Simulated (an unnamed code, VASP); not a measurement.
# TaN: VASP beside the unnamed code, part 2 of 3

Aim: how closely do two programs agree when they are given the same cell, functional and k mesh? The cell is taken from a series of runs on this material, whose earlier steps may have relaxed, scaled, displaced or heated it; both programs get it as it stands.

VASP 6.6.1 and the unnamed code.

So far: The starting structure; the unnamed code: zone-centre phonons, LDA, pair 1.

### 3. VASP: zone-centre phonons, LDA, pair 1

Level of this step: LDA; plane waves and PAW (N, Ta_pv) (VASP).

The same cell, functional (in two slightly different forms), mesh and smearing now go to VASP, with its own data sets.

Lines of VASP's logs that name or quote its potential files are left out.

INCAR

```
SYSTEM = TaN
PREC = Accurate
ENCUT = 600
EDIFF = 1E-08
NELM = 120
ISMEAR = 1
SIGMA = 0.2
LREAL = .FALSE.
ALGO = Normal
GGA = PW92
NBANDS = 14
LASPH = .TRUE.
LORBIT = 11
LWAVE = .FALSE.
LCHARG = .FALSE.
ISIF = 2
IBRION = 8
GGA_COMPAT = .FALSE.
KPAR = 2
```

POSCAR

```
TaN
1.0
    0.0000000000      2.1520700453      2.1830003068
    2.1520700453      0.0000000000      2.1830003068
    2.1520700453      2.1520700453      0.0000000000
N Ta
1 1
Direct
    0.0000000000      0.0000000000      0.0000000000
    0.5000000000      0.5000000000      0.5000000000
```

KPOINTS

```
Automatic mesh
0
Gamma
16 16 16
0 0 0
```

Potentials, in the order of the species: N and Ta_pv (LDA family, release 64).

Launch:

```console
> mpirun -np 2 vasp_std
```

Numbers of over 12 decimals in the logs are rounded to 6 here.

The log of the run:

```text
[banner, memory and clock lines left out]
running    2 mpi-ranks, on    1 nodes
 distrk:  each k-point on    1 cores,    2 groups
 distr:  one band on    1 cores,    1 groups

 POSCAR found type information on POSCAR N Ta
 POSCAR found :  2 types and       2 ions
|                                                                             |
|               ----> ADVICE to this user running VASP <----                  |
|                                                                             |
|     You enforced a specific xc type in the INCAR file but a different       |
|     [... a line on the potential file left out ...]
|     I HOPE YOU KNOW WHAT YOU ARE DOING!                                     |
|                                                                             |

 LDA part: xc-table for (Slater(with rela. corr.)+PW92), standard interpolation
 POSCAR, INCAR and KPOINTS ok, starting setup
 FFT: planning ... GRIDC
 FFT: planning ... GRID_SOFT
 FFT: planning ... GRID
 WAVECAR not read
 entering main loop
       N       E                     dE             d eps       ncg     rms          rms(c)
DAV:   1     0.936811815089E+02    0.93681E+02   -0.98395E+03  9780   0.136E+03
DAV:   2    -0.241817351278E+02   -0.11786E+03   -0.11110E+03 11824   0.330E+02
DAV:   3    -0.271671762866E+02   -0.29854E+01   -0.29459E+01 11256   0.470E+01
DAV:   4    -0.271813488215E+02   -0.14173E-01   -0.14162E-01 11526   0.345E+00
DAV:   5    -0.271814564750E+02   -0.10765E-03   -0.10765E-03 11226   0.265E-01    0.265E+01
DAV:   6    -0.242782903347E+02    0.29032E+01   -0.64738E+00 10588   0.285E+01    0.112E+01
DAV:   7    -0.241775651684E+02    0.10073E+00   -0.37756E-01 12580   0.560E+00    0.754E+00
DAV:   8    -0.241402168640E+02    0.37348E-01   -0.12095E-01 12034   0.309E+00    0.128E+00
DAV:   9    -0.241368012917E+02    0.34156E-02   -0.95630E-03 11464   0.845E-01    0.270E-01
DAV:  10    -0.241366413281E+02    0.15996E-03   -0.45102E-04 12960   0.269E-01    0.884E-02
DAV:  11    -0.241366205848E+02    0.20743E-04   -0.48809E-05 10510   0.740E-02    0.161E-02
DAV:  12    -0.241366202659E+02    0.31890E-06   -0.29280E-06 12568   0.161E-02    0.365E-03
DAV:  13    -0.241366202522E+02    0.13746E-07   -0.74087E-08 11230   0.261E-03    0.907E-04
DAV:  14    -0.241366202527E+02   -0.46111E-09   -0.25585E-09  7934   0.575E-04
   1 F= -.24136620E+02 E0= -.24136043E+02  d E =-.173040E-02
 Linear response reoptimize wavefunctions to high precision
DAV:   1    -0.241366202523E+02    0.36175E-09   -0.62262E-10  7850   0.273E-04
DAV:   2    -0.241366202523E+02   -0.68212E-11   -0.98529E-11  5966   0.888E-05
 Linear response DOF=           4
 Linear response progress:
  Degree of freedom:   1/  4
       N       E                     dE             d eps       ncg     rms          rms(c)
RMM:   1    -0.233983989361E+00   -0.23398E+00    0.15386E-01 37171   0.302E+00
RMM:   2    -0.229953643371E+00    0.40303E-02   -0.43584E-03 29575   0.505E-01    0.165E-01
RMM:   3    -0.230822344548E+00   -0.86870E-03   -0.96965E-04 26513   0.192E-01    0.837E-02
RMM:   4    -0.232233401451E+00   -0.14111E-02   -0.49529E-04 27111   0.133E-01    0.227E-02
RMM:   5    -0.232345272413E+00   -0.11187E-03   -0.20278E-05 31156   0.328E-02    0.321E-03
RMM:   6    -0.232350144293E+00   -0.48719E-05   -0.17635E-06 30944   0.737E-03    0.767E-04
RMM:   7    -0.232341751927E+00    0.83924E-05   -0.17515E-07 30832   0.197E-03    0.351E-04
RMM:   8    -0.232343717914E+00   -0.19660E-05   -0.39147E-08 33131   0.671E-04    0.920E-05
RMM:   9    -0.232343120287E+00    0.59763E-06    0.38070E-10 31955   0.231E-04    0.240E-05
RMM:  10    -0.232342968733E+00    0.15155E-06   -0.54495E-09 34867   0.753E-05    0.126E-05
RMM:  11    -0.232342975761E+00   -0.70276E-08   -0.13016E-08 32257   0.225E-05    0.660E-06
 first order change of Fermi-energy  -0.10730E-03
 force on displaced ion       1 direction 1 : -10.259   0.000   0.000
 Linear response progress:
  Degree of freedom:   2/  4
       N       E                     dE             d eps       ncg     rms          rms(c)
RMM:   1    -0.231902049096E+00   -0.23190E+00    0.16106E-01 20725   0.297E+00
RMM:   2    -0.228809202454E+00    0.30928E-02   -0.42684E-03 16629   0.490E-01    0.157E-01
RMM:   3    -0.229657683682E+00   -0.84848E-03   -0.91863E-04 14850   0.185E-01    0.790E-02
RMM:   4    -0.231028493219E+00   -0.13708E-02   -0.47988E-04 15038   0.130E-01    0.213E-02
RMM:   5    -0.231121517837E+00   -0.93025E-04   -0.19247E-05 17504   0.317E-02    0.294E-03
RMM:   6    -0.231124289951E+00   -0.27721E-05   -0.21079E-06 17372   0.702E-03    0.751E-04
RMM:   7    -0.231116780141E+00    0.75098E-05   -0.93978E-08 17315   0.185E-03    0.354E-04
RMM:   8    -0.231117545476E+00   -0.76534E-06   -0.51680E-08 18770   0.592E-04    0.161E-04
RMM:   9    -0.231117647377E+00   -0.10190E-06   -0.21193E-09 19012   0.201E-04    0.170E-05
RMM:  10    -0.231117546162E+00    0.10121E-06   -0.26987E-09 18800   0.562E-05    0.123E-05
RMM:  11    -0.231117537609E+00    0.85532E-08   -0.50975E-09 18913   0.204E-05    0.189E-06
 first order change of Fermi-energy  -0.40952E-03
 force on displaced ion       1 direction 3 :   0.000   0.000  -7.808
 Linear response progress:
  Degree of freedom:   3/  4
       N       E                     dE             d eps       ncg     rms          rms(c)
RMM:   1    -0.133869716845E+00   -0.13387E+00    0.11361E+01 18229   0.238E+01
RMM:   2    -0.162445188812E+00   -0.28575E-01   -0.26991E-02 27379   0.145E+00    0.113E-01
RMM:   3    -0.161786738437E+00    0.65845E-03   -0.19891E-03 31611   0.284E-01    0.524E-02
RMM:   4    -0.161341817801E+00    0.44492E-03   -0.16750E-04 33996   0.866E-02    0.186E-02
RMM:   5    -0.161171920199E+00    0.16990E-03   -0.17576E-05 34453   0.243E-02    0.503E-03
RMM:   6    -0.161157152265E+00    0.14768E-04   -0.30320E-06 32865   0.866E-03    0.848E-04
RMM:   7    -0.161154799957E+00    0.23523E-05   -0.33308E-07 34608   0.245E-03    0.286E-04
RMM:   8    -0.161156616077E+00   -0.18161E-05   -0.36940E-07 36758   0.846E-04    0.754E-05
RMM:   9    -0.161157365973E+00   -0.74990E-06   -0.34560E-07 34165   0.329E-04    0.442E-05
RMM:  10    -0.161157798946E+00   -0.43297E-06   -0.25834E-07 32225   0.210E-04    0.919E-06
RMM:  11    -0.161157872539E+00   -0.73593E-07   -0.12643E-07 37177   0.940E-05    0.525E-06
RMM:  12    -0.161157856103E+00    0.16436E-07   -0.55355E-08 34006   0.487E-05    0.122E-06
RMM:  13    -0.161157861033E+00   -0.49306E-08   -0.56302E-08 31313   0.260E-05    0.147E-06
 first order change of Fermi-energy   0.21566E-03
 force on displaced ion       2 direction 1 : -10.264   0.000   0.000
 Linear response progress:
  Degree of freedom:   4/  4
       N       E                     dE             d eps       ncg     rms          rms(c)
RMM:   1    -0.134562033151E+00   -0.13456E+00    0.11346E+01 10374   0.237E+01
RMM:   2    -0.162833757293E+00   -0.28272E-01   -0.27104E-02 15368   0.145E+00    0.104E-01
RMM:   3    -0.162272141871E+00    0.56162E-03   -0.19222E-03 17703   0.276E-01    0.485E-02
RMM:   4    -0.161879813541E+00    0.39233E-03   -0.14694E-04 18927   0.793E-02    0.183E-02
RMM:   5    -0.161712139809E+00    0.16767E-03   -0.16089E-05 19119   0.227E-02    0.431E-03
RMM:   6    -0.161706452962E+00    0.56868E-05   -0.17667E-06 18216   0.826E-03    0.779E-04
RMM:   7    -0.161705888928E+00    0.56403E-06   -0.19868E-06 19454   0.229E-03    0.315E-04
RMM:   8    -0.161707221061E+00   -0.13321E-05   -0.64226E-07 20224   0.787E-04    0.873E-05
RMM:   9    -0.161708148781E+00   -0.92772E-06   -0.49006E-07 19604   0.300E-04    0.437E-05
RMM:  10    -0.161708588567E+00   -0.43979E-06   -0.28870E-07 17777   0.194E-04    0.758E-06
RMM:  11    -0.161708610526E+00   -0.21959E-07   -0.17821E-07 21195   0.760E-05    0.489E-06
RMM:  12    -0.161708594481E+00    0.16045E-07   -0.97211E-08 18751   0.379E-05    0.870E-07
RMM:  13    -0.161708601727E+00   -0.72455E-08   -0.46644E-08 17648   0.191E-05    0.571E-07
 first order change of Fermi-energy   0.50567E-03
 force on displaced ion       2 direction 3 :   0.000   0.000  -7.800
 Linear response finished
```

OUTCAR, selected parts (step 3):

```text
ion  position               nearest neighbor table
   1  0.000  0.000  0.000-   2 2.15   2 2.15   2 2.15   2 2.15   2 2.18   2 2.18
   2  0.500  0.500  0.500-   1 2.15   1 2.15   1 2.15   1 2.15   1 2.18   1 2.18

  LATTYP: Found a body centered tetragonal cell.
 ALAT       =     3.0434866452
 C/A-ratio  =     1.4345391068

 Subroutine GETGRP returns: Found 16 space group operations
 (whereof 16 operations were pure point group operations)

The static configuration has the point symmetry D_4h.

 Found    349 irreducible k-points:

   k-points           NKPTS =    349   k-points in BZ     NKDIM =    349   number of bands    NBANDS=     14

   dimension x,y,z NGX =    24 NGY =   24 NGZ =   24
   dimension x,y,z NGXF=    48 NGYF=   48 NGZF=   48

   ENCUT  =  600.0 eV  44.10 Ry    6.64 a.u.   6.12  6.12  6.08*2*pi/ulx,y,z

   NELECT =      16.0000    total number of electrons

 k-points in reciprocal lattice and weights: Automatic mesh
   0.00000000  0.00000000  0.00000000       0.000
   0.06250000  0.00000000  0.00000000       0.002
   0.12500000  0.00000000  0.00000000       0.002
   0.18750000  0.00000000  0.00000000       0.002
   0.25000000  0.00000000  0.00000000       0.002
   0.31250000  0.00000000  0.00000000       0.002
   0.37500000  0.00000000  0.00000000       0.002
   0.43750000 -0.00000000  0.00000000       0.002
   0.50000000  0.00000000  0.00000000       0.001
[...]
-0.31250000  0.18750000  0.50000000       0.001
  -0.25000000  0.25000000  0.50000000       0.000

 average (electrostatic) potential at core
       1 -60.4919       2 -34.5624

  Total        1.4562245      1.4562245      0.2340205      0.0000000     -0.0000000      0.0000000
  in kB      115.3831313    115.3831313     18.5424858      0.0000000     -0.0000000      0.0000000
  external PRESSURE =      83.1029162 kB  Pullay stress =       0.0000000 kB

  energy-cutoff  :      600.00
  volume of cell :       20.22
      direct lattice vectors                 reciprocal lattice vectors
     0.000000000  2.152070045  2.183000307    -0.232334445  0.232334445  0.229042570
     2.152070045  0.000000000  2.183000307     0.232334445 -0.232334445  0.229042570
     2.152070045  2.152070045  0.000000000     0.232334445  0.232334445 -0.229042570

 POSITION                                       TOTAL-FORCE (eV/Angst)
 -----------------------------------------------------------------------------------
      0.00000      0.00000      0.00000         0.000000     -0.000000      0.000000
      2.15207      2.15207      2.18300        -0.000000      0.000000     -0.000000
 -----------------------------------------------------------------------------------
    total drift:                                0.000000     -0.000000     -0.000000

 Eigenvectors and eigenvalues of the dynamical matrix
 ----------------------------------------------------

   1 f  =   13.890340 THz    87.275581 2PiTHz  463.331872 cm-1    57.445805 meV
             X         Y         Z           dx          dy          dz
      0.000000  0.000000  0.000000     0.963406   -0.000000    0.000000
      2.152070  2.152070  2.183000    -0.268048    0.000000    0.000000

   2 f  =   13.890340 THz    87.275581 2PiTHz  463.331872 cm-1    57.445805 meV
             X         Y         Z           dx          dy          dz
      0.000000  0.000000  0.000000     0.000000    0.963406    0.000000
      2.152070  2.152070  2.183000     0.000000   -0.268048   -0.000000

   3 f  =   12.117426 THz    76.136030 2PiTHz  404.193809 cm-1    50.113623 meV
             X         Y         Z           dx          dy          dz
      0.000000  0.000000  0.000000     0.000000    0.000000   -0.963455
      2.152070  2.152070  2.183000     0.000000    0.000000    0.267869

   4 f/i=    0.000829 THz     0.005212 2PiTHz    0.027667 cm-1     0.003430 meV
             X         Y         Z           dx          dy          dz
      0.000000  0.000000  0.000000     0.262697    0.053289   -0.000000
      2.152070  2.152070  2.183000     0.944175    0.191530   -0.000000

   5 f/i=    0.000829 THz     0.005212 2PiTHz    0.027667 cm-1     0.003430 meV
             X         Y         Z           dx          dy          dz
      0.000000  0.000000  0.000000     0.053289   -0.262697    0.000000
      2.152070  2.152070  2.183000     0.191530   -0.944175    0.000000

   6 f/i=    0.001524 THz     0.009578 2PiTHz    0.050846 cm-1     0.006304 meV
             X         Y         Z           dx          dy          dz
      0.000000  0.000000  0.000000    -0.000000    0.000000    0.267869
      2.152070  2.152070  2.183000    -0.000000    0.000000    0.963455

 ELASTIC MODULI CONTR FROM IONIC RELAXATION (kBar)
 Direction    XX          YY          ZZ          XY          YZ          ZX
 --------------------------------------------------------------------------------
 XX           0.0000      0.0000      0.0000      0.0000      0.0000      0.0000
 YY           0.0000      0.0000      0.0000      0.0000      0.0000      0.0000
 ZZ           0.0000      0.0000      0.0000      0.0000      0.0000      0.0000
 XY           0.0000      0.0000      0.0000      0.0000      0.0000      0.0000
 YZ           0.0000      0.0000      0.0000      0.0000      0.0000      0.0000
 ZX           0.0000      0.0000      0.0000      0.0000      0.0000      0.0000
 --------------------------------------------------------------------------------
```

### 4. Comparison

Known differences besides the potentials themselves: the data sets hold 18 valence electrons in the unnamed code (on its PAW soft_1 files) and 16 in VASP; the cutoff is 420 eV in the unnamed code and 600 eV in VASP; VASP's log shows a relativistic correction to its local exchange, the unnamed code's none. Total energies have different zeros and are not compared.

Compared:

```
                  quantity  unnamed  VASP  difference
     optical mode 1 (cm⁻¹)   402.6  404.2     -0.38 %
optical mode 2 to 3 (cm⁻¹)   461.3  463.3     -0.44 %
```

Modes are paired by rising frequency, not by their patterns, so a pair may set unlike modes beside each other; they are those without the splitting of longitudinal modes.

(Continued in part 3 of 3.)

[Lines on the potential files, build, host, timing and source positions are cut from VASP's logs without a mark.]

[Logs are printed without paths, hosts, clocks, repeated set-up lines and the standing remarks that a program may print on its own settings, such as how far it seeks lower states.]

[Hosts, paths, dates, database ids (printed as entryN), source tags and the programs' standing remarks are cut or masked in the printed files.]

[VASP runs that did not converge can be left out without a line of their own.]
